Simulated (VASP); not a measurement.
**Shielding tensors and field gradients of KAlH4**

Wanted: the shieldings and field gradients at the nuclei of KAlH4. The cell has space group Pnma. The start is a cell from a database of measured crystal structures.

Main program and level: VASP 6.6.1; LDA; plane waves and PAW (K_sv, Al, H), in the first sound run; inputs show where later runs differ.

Report form: the programs' logs are mostly left out.

**1. Starting point**

Symmetry: Pnma, No. 62, orthorhombic system. The conventional cell has a = 8.823 Å, b = 5.859 Å, c = 7.387 Å, α = 90.00°, β = 90.00°, γ = 90.00°. K has 6 H at 2.62 to 3.05 Å nearest. Nearest to Al lie 4 H at 1.62 to 1.63 Å. H has 1 Al at 1.62 Å and 3 H at 2.57 to 2.69 Å and 1 K at 2.72 Å nearest. Nearest to H lie 1 Al at 1.63 Å and 5 H at 2.57 to 3.09 Å and 2 K at 2.62 to 3.05 Å. Nearest to H lie 1 Al at 1.62 Å and 3 H at 2.69 to 2.72 Å and 1 K at 2.83 Å. Farther neighbours are not listed.

**2. Ground state**

A ground-state run shows first whether the cell has a gap, which the next steps need; its size sets how fine their mesh has to be.

File INCAR:

```
SYSTEM = KAlH4
PREC = Accurate
ENCUT = 400
EDIFF = 1E-07
NELM = 100
ISMEAR = 0
SIGMA = 0.01
LREAL = Auto
ALGO = Fast
GGA = CA
NBANDS = 56
LORBIT = 11
LWAVE = .FALSE.
LCHARG = .FALSE.
KPAR = 2
NCORE = 4
```

File POSCAR:

```
KAlH4
1.0
    8.8230000000      0.0000000000      0.0000000000
    0.0000000000      5.8590000000      0.0000000000
    0.0000000000      0.0000000000      7.3870000000
K Al H
4 4 16
Direct
    0.8280000000      0.7500000000      0.8350000000
    0.1720000000      0.2500000000      0.1650000000
    0.6720000000      0.2500000000      0.3350000000
    0.3280000000      0.7500000000      0.6650000000
    0.5710000000      0.2500000000      0.8230000000
    0.4290000000      0.7500000000      0.1770000000
    0.9290000000      0.7500000000      0.3230000000
    0.0710000000      0.2500000000      0.6770000000
    0.5870000000      0.7500000000      0.0640000000
    0.4130000000      0.2500000000      0.9360000000
    0.9130000000      0.2500000000      0.5640000000
    0.0870000000      0.7500000000      0.4360000000
    0.9400000000      0.9740000000      0.1930000000
    0.0600000000      0.4740000000      0.8070000000
    0.5600000000      0.0260000000      0.6930000000
    0.4400000000      0.5260000000      0.3070000000
    0.0600000000      0.0260000000      0.8070000000
    0.9400000000      0.5260000000      0.1930000000
    0.4400000000      0.9740000000      0.3070000000
    0.5600000000      0.4740000000      0.6930000000
    0.2170000000      0.2500000000      0.5440000000
    0.7830000000      0.7500000000      0.4560000000
    0.2830000000      0.7500000000      0.0440000000
    0.7170000000      0.2500000000      0.9560000000
```

File KPOINTS:

```
Automatic mesh
0
Gamma
2 3 3
0 0 0
```

The projector-augmented-wave data sets are K_sv, Al and H (PBE family, release 64).

The run is started by

```sh
$ mpirun -np 8 vasp_std
```

It took 18 s on 8 MPI ranks of Intel Xeon 6975P-C (Granite Rapids), shared host; peak memory 1.5 GiB.

The gap is read on the k-mesh alone, so it is an upper bound where the band edges lie off the mesh. The PAW data sets were made with PBE, though LDA sets exist; this is a small mismatch.

A gap read on the k-mesh alone can miss the band edges.

This step gave:

```
free energy (TOTEN)            : -78.2397 eV
Fermi energy                   : -2.203 eV
pressure                       : -1.525 GPa
gap on the k-mesh              : 4.671 eV
least direct gap on the k-mesh : 4.912 eV
```

The cell has a gap of 4.67 eV on this mesh. Forces of up to 0.46 eV/Å remain in these settings, with PBE data sets under LDA.

**3. Shielding tensors**

This step: chemical shifts by linear response (GIPAW), LDA; plane waves and PAW (K_sv, Al, H) (VASP 6.6.1).

LCHIMAG computes the induced currents by linear response. It needs tightly converged orbitals and a cutoff well above the default; LEFG adds the field gradients at no cost.

File INCAR:

```
SYSTEM = KAlH4
PREC = Accurate
ENCUT = 340
EDIFF = 1E-08
NELM = 100
ISMEAR = 0
SIGMA = 0.01
LREAL = Auto
ALGO = Fast
GGA = CA
NBANDS = 56
LWAVE = .FALSE.
LCHARG = .FALSE.
KPAR = 4
LCHIMAG = .TRUE.
LEFG = .TRUE.
DQ = 0.001
ICHIBARE = 1
LNMR_SYM_RED = .TRUE.
```

POSCAR is that of step 2.

File KPOINTS:

```
Automatic mesh
0
Gamma
2 4 4
0 0 0
```

PAW data sets: K_sv, Al and H (LDA family, release 64).

The run is started by

```sh
$ mpirun -np 8 vasp_std
```

Elapsed: 12 min, on 8 MPI ranks; peak memory 4.7 GiB; 89 min of CPU time.

The atoms bear forces, and field gradients depend strongly on their positions.

This step gave:

```
free energy (TOTEN)            : -81.0823 eV
Fermi energy                   : -2.087 eV
pressure                       : -1.959 GPa
gap on the k-mesh              : 4.643 eV
least direct gap on the k-mesh : 4.909 eV
```

Valence and core; the G = 0 term is that of a spherical sample. NMR shielding, by row:

```tsv
atom	isotropic shielding (ppm)	span (ppm)	skew	isotropic shielding without the G = 0 term (ppm)
K1	1185	26.93	0.2224	1179
K2	1185	26.93	0.2224	1179
K3	1185	26.93	0.2224	1179
K4	1185	26.93	0.2224	1179
Al5	437.1	23.38	0.2189	431.4
Al6	437.1	23.38	0.2189	431.4
Al7	437.1	23.38	0.2189	431.4
Al8	437.1	23.38	0.2189	431.4
H9	27.56	1.204	0.6227	21.84
H10	27.56	1.204	0.6227	21.84
H11	27.56	1.204	0.6227	21.84
H12	27.56	1.204	0.6227	21.84
H13	27.51	1.772	0.3171	21.79
H14	27.51	1.772	0.3171	21.79
H15	27.51	1.772	0.3171	21.79
H16	27.51	1.772	0.3171	21.79
H17	27.51	1.772	0.3171	21.79
H18	27.51	1.772	0.3171	21.79
H19	27.51	1.772	0.3171	21.79
H20	27.51	1.772	0.3171	21.79
H21	27.47	1.09	-0.0448	21.76
H22	27.47	1.09	-0.0448	21.76
H23	27.47	1.09	-0.0448	21.76
H24	27.47	1.09	-0.0448	21.76
```

Ordered as |Vzz| ≥ |Vxx| ≥ |Vyy|, the program's way. Electric field gradients, by row:

```tsv
atom	Vxx (V/Å²)	Vyy (V/Å²)	Vzz (V/Å²)	asymmetry
K1	4.265	2.954	-7.218	0.182
K2	4.265	2.954	-7.218	0.182
K3	4.265	2.954	-7.218	0.182
K4	4.265	2.954	-7.218	0.182
Al5	4.226	3.702	-7.928	0.066
Al6	4.226	3.702	-7.928	0.066
Al7	4.226	3.702	-7.928	0.066
Al8	4.226	3.702	-7.928	0.066
H9	-4.973	-4.904	9.877	0.007
H10	-4.973	-4.904	9.877	0.007
H11	-4.973	-4.904	9.877	0.007
H12	-4.973	-4.904	9.877	0.007
H13	-4.688	-4.213	8.901	0.053
H14	-4.688	-4.213	8.901	0.053
H15	-4.688	-4.213	8.901	0.053
H16	-4.688	-4.213	8.901	0.053
H17	-4.688	-4.213	8.901	0.053
H18	-4.688	-4.213	8.901	0.053
H19	-4.688	-4.213	8.901	0.053
H20	-4.688	-4.213	8.901	0.053
H21	-4.574	-4.394	8.968	0.02
H22	-4.574	-4.394	8.968	0.02
H23	-4.574	-4.394	8.968	0.02
H24	-4.574	-4.394	8.968	0.02
```

**4. What came out**

- K, isotropic shielding: 1184.8 ppm
- Al, isotropic shielding: 437.1 ppm
- H, isotropic shielding: 27.5, 27.6 ppm

At LDA the isotropic shieldings are K 1184.8 ppm; Al 437.1 ppm; H 27.5, 27.6 ppm. The widest tensor is that of K1, with a span (largest less smallest principal value) of 26.9 ppm. The largest field gradient is Vzz = 9.88 V/Å² at H9. Shifts were not obtained, since a shift is the shielding of a reference compound, computed alike, less these values; differences between sites of one element need no reference, and the more shielded site has the lower shift. The G = 0 term is the part set by the sample's shape, taken here for a sphere. No finer mesh was run, so convergence in it isn't shown. The cell has space group Pnma. The atoms weren't relaxed and carry forces of up to 0.46 eV/Å at LDA in the first shielding run, so the numbers belong to the given coordinates, and a relaxation would change them.

[Lines on the potential files, build, host, timing and source positions are cut from VASP's logs without a mark.]

[Logs are printed without paths, hosts, clocks, repeated set-up lines and the standing remarks that a program may print on its own settings, such as how far it seeks lower states.]

[Hosts, paths, dates, database ids (printed as entryN), source tags and the programs' standing remarks are cut or masked in the printed files.]
